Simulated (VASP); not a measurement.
# Cs3Bi (Fm-3m) in VASP: single point with PBEsol

Aim: the single point of Cs3Bi with PBEsol.

All numbers are computed with VASP 6.6.1; they aren't measurements. Logs are shortened: lines on timing, memory, paths and dates and some standing lists are left out, and cuts for length are marked.

### Step 1. The cell of the first run

It takes space group Fm-3m (No. 225, cubic). The conventional cell has a = 9.138 Å, b = 9.138 Å, c = 9.138 Å, α = 90.00°, β = 90.00°, γ = 90.00°. Cs (site symmetry -43m) has 10 Cs at 3.96 to 4.57 Å and 4 Bi at 3.96 Å within 5.2 Å. Within 5.2 Å of Cs (site symmetry m-3m) lie 8 Cs at 3.96 Å and 6 Bi at 4.57 Å. Bi (site symmetry m-3m) has 14 Cs at 3.96 to 4.57 Å within 5.2 Å.

### Step 2. Single point, PBEsol (strain hydro of -0.005)

The input, INCAR:

```
SYSTEM = Cs3Bi
  ALGO = Normal
  EDIFF = 1E-6
  ENCUT = 520
  GGA = PS
  ISIF = 2
  ISMEAR = 0
  LASPH = .True.
  LCHARG = .False.
  LREAL = .False.
  LWAVE = .False.
  NBANDS = 29
  NELM = 60
  PREC = Accurate
  SIGMA = 0.01
```

The input, KPOINTS:

```
k-points
0
Gamma
  6 6 6
  0 0 0
```

The input, POSCAR:

```
Cs3Bi
1.0
    0.0000000000      4.5689698397      4.5689698397
    4.5689698397      0.0000000000      4.5689698397
    4.5689698397      4.5689698397      0.0000000000
Cs Bi
3 1
Direct
    0.2500000000      0.2500000000      0.2500000000
    0.7500000000      0.7500000000      0.7500000000
    0.5000000000      0.5000000000      0.5000000000
    0.0000000000      0.0000000000      0.0000000000
```

Potentials or basis: VASP PAW PBE potentials, release 64 (Cs_sv, Bi_d).

Launch:

```console
$ cat potpaw_PBE.64/Cs_sv/POTCAR potpaw_PBE.64/Bi_d/POTCAR > POTCAR
$ mpirun -np 1 vasp_std > vasp.out
```

OUTCAR:

```text
SYSTEM = Cs3Bi
   EDIFF = 1E-6
   ENCUT = 520
   GGA = PS
   ISIF = 2
   ISMEAR = 0
   LASPH = .True.
   LREAL = .False.
   NELM = 60
   PREC = Accurate

 ion  position               nearest neighbor table
   1  0.250  0.250  0.250-
   2  0.750  0.750  0.750-
   3  0.500  0.500  0.500-
   4  0.000  0.000  0.000-

  LATTYP: Found a face centered cubic cell.
 ALAT       =     9.1379396794

  Lattice vectors:

 A1 = (   0.0000000000,   4.5689698397,   4.5689698397)
 A2 = (   4.5689698397,   0.0000000000,   4.5689698397)
 A3 = (   4.5689698397,   4.5689698397,   0.0000000000)

Analysis of symmetry for initial positions (statically):
=====================================================================
 Subroutine PRICEL returns:
 Original cell was already a primitive cell.

 Routine SETGRP: Setting up the symmetry group for a
 face centered cubic supercell.

 Subroutine GETGRP returns: Found 48 space group operations
 (whereof 48 operations were pure point group operations)
 out of a pool of 48 trial point group operations.

The static configuration has the point symmetry O_h .

Analysis of symmetry for dynamics (positions and initial velocities):
=====================================================================
 Subroutine PRICEL returns:
 Original cell was already a primitive cell.

 Routine SETGRP: Setting up the symmetry group for a
 face centered cubic supercell.

 Subroutine GETGRP returns: Found 48 space group operations
 (whereof 48 operations were pure point group operations)
 out of a pool of 48 trial point group operations.

The dynamic configuration has the point symmetry O_h .

 Subroutine INISYM returns: Found 48 space group operations
 (whereof 48 operations are pure point group operations),
 and found     1 'primitive' translations

----------------------------------------------------------------------------------------

                                     Primitive cell

  volume of cell :     190.7589

  direct lattice vectors                    reciprocal lattice vectors
     0.000000000  4.568969840  4.568969840    -0.109433859  0.109433859  0.109433859
     4.568969840  0.000000000  4.568969840     0.109433859 -0.109433859  0.109433859
     4.568969840  4.568969840  0.000000000     0.109433859  0.109433859 -0.109433859

  length of vectors
     6.461499113  6.461499113  6.461499113     0.189545003  0.189545003  0.189545003

  position of ions in fractional coordinates (direct lattice)
     0.250000000  0.250000000  0.250000000
     0.750000000  0.750000000  0.750000000
     0.500000000  0.500000000  0.500000000
     0.000000000  0.000000000  0.000000000

  ion indices of the primitive-cell ions
   primitive index   ion index
                 1           1
                 2           2
                 3           3
                 4           4

----------------------------------------------------------------------------------------

 KPOINTS: k-points

Automatic generation of k-mesh.
 Grid dimensions read from file:
 generate k-points for:    6    6    6

 Generating k-lattice:

  Cartesian coordinates                     Fractional coordinates (reciprocal lattice)
    -0.018238976  0.018238976  0.018238976     0.166666667  0.000000000  0.000000000
     0.018238976 -0.018238976  0.018238976     0.000000000  0.166666667  0.000000000
     0.018238976  0.018238976 -0.018238976     0.000000000  0.000000000  0.166666667

  Length of vectors
     0.031590834  0.031590834  0.031590834

  Shift w.r.t. Gamma in fractional coordinates (k-lattice)
     0.000000000  0.000000000  0.000000000

 Subroutine IBZKPT returns following result:
 ===========================================

 Found     16 irreducible k-points:

 Following reciprocal coordinates:
            Coordinates               Weight
  0.000000  0.000000  0.000000      1.000000
  0.166667  0.000000  0.000000      8.000000
  0.333333  0.000000  0.000000      8.000000
  0.500000  0.000000  0.000000      4.000000
  0.166667  0.166667  0.000000      6.000000
  0.333333  0.166667  0.000000     24.000000
[... 8 lines left out ...]
 -0.333333  0.333333  0.166667     24.000000
 -0.333333  0.500000  0.166667     12.000000
   k-points           NKPTS =     16   k-points in BZ     NKDIM =     16   number of bands    NBANDS=     29
   number of dos      NEDOS =    301   number of ions     NIONS =      4
   total plane-waves  NPLWV = 110592
   dimension x,y,z NGX =    48 NGY =   48 NGZ =   48
   dimension x,y,z NGXF=    96 NGYF=   96 NGZF=   96
   ions per type =               3   1
   NGX,Y,Z   is equivalent  to a cutoff of  12.35, 12.35, 12.35 a.u.
   NGXF,Y,Z  is equivalent  to a cutoff of  24.70, 24.70, 24.70 a.u.
 SYSTEM =  Cs3Bi
   PREC   = accura    normal or accurate (medium, high low for compatibility)
   ISTART =      0    job   : 0-new  1-cont  2-samecut
   ICHARG =      2    charge: 1-file 2-atom 10-const
   ISPIN  =      1    spin polarized calculation?
   LNONCOLLINEAR =      F non collinear calculations
   LSORBIT =      F    spin-orbit coupling
   LASPH  =      T    aspherical Exc in radial PAW
   ENCUT  =  520.0 eV  38.22 Ry    6.18 a.u.  12.01 12.01 12.01*2*pi/ulx,y,z
   NELM   =     60;   NELMIN=  2; NELMDL= -5     # of ELM steps
   EDIFF  = 0.1E-05   stopping-criterion for ELM
   LREAL  =      F    real-space projection
   EDIFFG = 0.1E-04   stopping-criterion for IOM
   NSW    =      0    number of steps for IOM
   IBRION =     -1    ionic relax: 0-MD 1-quasi-New 2-CG
   NFREE  =      0    steps in history (QN), initial steepest desc. (CG)
   ISIF   =      2    stress and relaxation
   ISYM   =      2    0-nonsym 1-usesym 2-fastsym
   POTIM  = 0.5000    time-step for ionic-motion
   TEBEG  =    0.0;   TEEND  =   0.0 temperature during run
   PSTRESS=    0.0 pullay stress
   NELECT =      42.0000    total number of electrons
   NUPDOWN=      -1.0000    fix difference up-down
   EMIN   =  10.00;   EMAX   =-10.00  energy-range for DOS
   EFERMI =   0.00;   METHOD = LEGACY
   ISMEAR =     0;   SIGMA  =   0.01  broadening in eV -4-tet -1-fermi 0-gaus
   EFERMI_NEDOS =   21; number of points for ismear=-14 and -15
   IALGO  =     38    algorithm
   IMIX   =      4    mixing-type and parameters
     AMIX     =   0.40;   BMIX     =  1.00
     AMIX_MAG =   1.60;   BMIX_MAG =  1.00
  volume/ion in A,a.u.               =      47.69       321.83
  Fermi-wavevector in a.u.,A,eV,Ry     =   0.988545  1.868079 13.295893  0.977221
  Thomas-Fermi vector in A             =   2.120079
   LORBIT       =      0    0 simple, 1 ext, 2 COOP (PROOUT), +10 PAW based schemes
   GGA     = PS    functional components
   LHFCALC =     F    Hartree Fock is set to
   AEXX    =    0.0000 exact exchange contribution
   IVDW    =     0    specifies the selected vdW correction
   LEPSILON=     F    determine dielectric tensor
   LRPA    =     F    only Hartree local field effects (RPA)
 non-spin polarized calculation
 Gauss-broadening in eV      SIGMA  =   0.01
  energy-cutoff  :      520.00
  volume of cell :      190.76
 maximum number of plane-waves:      5157
   NGX = 25   NGY = 25   NGZ = 25

 number of electron      41.9999996 magnetization

 Free energy of the ion-electron system (eV)
  ---------------------------------------------------
  ext. energy  EPLUGINS =         0.00000000
  ---------------------------------------------------
  free energy    TOTEN  =        -8.59971994 eV

  energy without entropy =       -8.59971994  energy(sigma->0) =       -8.59971994

 E-fermi :   2.8735     XC(G=0):  -8.3027

 val. band max:        2.7589364463   @ k =   0.5000   0.5000   0.0000
 cond. band min:       3.1877168467   @ k =   0.0000   0.0000   0.0000
 fundamental gap:      0.4287804004
 Fermi energy:         2.8734558925

 k-point     1 :       0.0000    0.0000    0.0000
  band No.  band energies     occupation
      1     -20.6572      2.00000
      2     -19.7896      2.00000
      3     -19.7478      2.00000
      4     -18.1482      2.00000
      5     -18.1482      2.00000
      6     -18.1482      2.00000
[... 21 lines left out ...]
     28       7.9139      0.00000
     29       7.9139      0.00000

 k-point     2 :       0.1667    0.0000    0.0000
  band No.  band energies     occupation
      1     -20.6528      2.00000
      2     -19.7904      2.00000
      3     -19.7527      2.00000
      4     -18.1482      2.00000
      5     -18.1482      2.00000
      6     -18.1477      2.00000
[... 21 lines left out ...]
     28       7.2256      0.00000
     29       7.5406      0.00000

 k-point     3 :       0.3333    0.0000    0.0000
  band No.  band energies     occupation
      1     -20.6437      2.00000
      2     -19.7894      2.00000
      3     -19.7651      2.00000
      4     -18.1482      2.00000
      5     -18.1482      2.00000
      6     -18.1468      2.00000
[... 21 lines left out ...]
     28       6.4318      0.00000
     29       6.9036      0.00000

 k-point     4 :       0.5000    0.0000    0.0000
  band No.  band energies     occupation
      1     -20.6391      2.00000
      2     -19.7849      2.00000
      3     -19.7755      2.00000
      4     -18.1481      2.00000
      5     -18.1481      2.00000
      6     -18.1464      2.00000
[... 21 lines left out ...]
     28       6.3659      0.00000
     29       6.6069      0.00000

 k-point     5 :       0.1667    0.1667    0.0000
  band No.  band energies     occupation
      1     -20.6513      2.00000
      2     -19.7910      2.00000
      3     -19.7539      2.00000
      4     -18.1482      2.00000
      5     -18.1482      2.00000
      6     -18.1476      2.00000
[... 21 lines left out ...]
     28       7.0218      0.00000
     29       7.3849      0.00000
[... 254 lines left out ...]
     28       5.6752      0.00000
     29       7.3213      0.00000

 k-point    14 :       0.5000    0.3333    0.1667
  band No.  band energies     occupation
      1     -20.6377      2.00000
      2     -19.7900      2.00000
      3     -19.7720      2.00000
      4     -18.1481      2.00000
      5     -18.1477      2.00000
      6     -18.1467      2.00000
[... 21 lines left out ...]
     28       6.3298      0.00000
     29       6.7432      0.00000

 k-point    15 :      -0.3333    0.3333    0.1667
  band No.  band energies     occupation
      1     -20.6346      2.00000
      2     -19.7841      2.00000
      3     -19.7818      2.00000
      4     -18.1481      2.00000
      5     -18.1472      2.00000
      6     -18.1468      2.00000
[... 21 lines left out ...]
     28       6.2880      0.00000
     29       6.6232      0.00000

 k-point    16 :      -0.3333    0.5000    0.1667
  band No.  band energies     occupation
      1     -20.6331      2.00000
      2     -19.7897      2.00000
      3     -19.7780      2.00000
      4     -18.1480      2.00000
      5     -18.1475      2.00000
      6     -18.1464      2.00000
[... 21 lines left out ...]
     28       6.4468      0.00000
     29       6.6897      0.00000

------------------------ aborting loop because EDIFF is reached ----------------------------------------

  FORCE on cell =-STRESS in cart. coord.  units (eV):
  Direction    XX          YY          ZZ          XY          YZ          ZX
  --------------------------------------------------------------------------------------
  -------------------------------------------------------------------------------------
  Total        0.2135570      0.2135570      0.2135570      0.0000000      0.0000000      0.0000000
  in kB        1.7936573      1.7936573      1.7936573      0.0000000      0.0000000      0.0000000
  external PRESSURE =       1.7936573 kB  Pullay stress =       0.0000000 kB

 VOLUME and BASIS-vectors are now :
 -----------------------------------------------------------------------------
  energy-cutoff  :      520.00
  volume of cell :      190.76
      direct lattice vectors                 reciprocal lattice vectors
     0.000000000  4.568969840  4.568969840    -0.109433859  0.109433859  0.109433859
     4.568969840  0.000000000  4.568969840     0.109433859 -0.109433859  0.109433859
     4.568969840  4.568969840  0.000000000     0.109433859  0.109433859 -0.109433859

 POSITION                                       TOTAL-FORCE (eV/Angst)
 -----------------------------------------------------------------------------------
      2.28448      2.28448      2.28448        -0.000000     -0.000000     -0.000000
      6.85345      6.85345      6.85345        -0.000000     -0.000000      0.000000
      4.56897      4.56897      4.56897         0.000000      0.000000      0.000000
      0.00000      0.00000      0.00000         0.000000      0.000000      0.000000
 -----------------------------------------------------------------------------------
    total drift:                               -0.000000     -0.000000     -0.000000

  FREE ENERGIE OF THE ION-ELECTRON SYSTEM (eV)
  ---------------------------------------------------
  free  energy   TOTEN  =        -8.5997199436 eV

  energy  without entropy=       -8.5997199436  energy(sigma->0) =       -8.59971994
```

Wall time 75 s (1 thread of Intel Xeon Platinum 8488C (Sapphire Rapids), shared host); peak memory 0.34 GiB.

Results:

```yaml
Free_energy: -8.5997 eV
Pressure: 0.2 GPa
Band_gap_on_the_k_mesh: 0.43 eV (least direct gap 0.89 eV)
```

Levels at points of the mesh, in eV from the valence-band top:
```tsv
k point	band 17	band 18	band 19	band 20	band 21	band 22	band 23	band 24	band 25	band 26
(0.00, 0.00, 0.00)	-9.14	-9.01	-0.46	-0.46	-0.46	0.43	1.03	1.03	3.21	3.21
(0.50, 0.00, 0.00)	-9.18	-8.56	-0.87	-0.54	-0.54	2.25	2.53	2.53	2.80	3.08
(0.50, 0.50, 0.00)	-9.20	-8.56	-0.92	0.00	0.00	1.05	1.36	2.40	2.66	2.66
```

Caveat: the cell differs from its parent crystal (strain hydro of -0.005); the PAW data sets were made with another functional, which shifts forces and pressure a little; spin-orbit coupling is left out, which moves the levels of the heavy elements. A k mesh can miss the band edges.
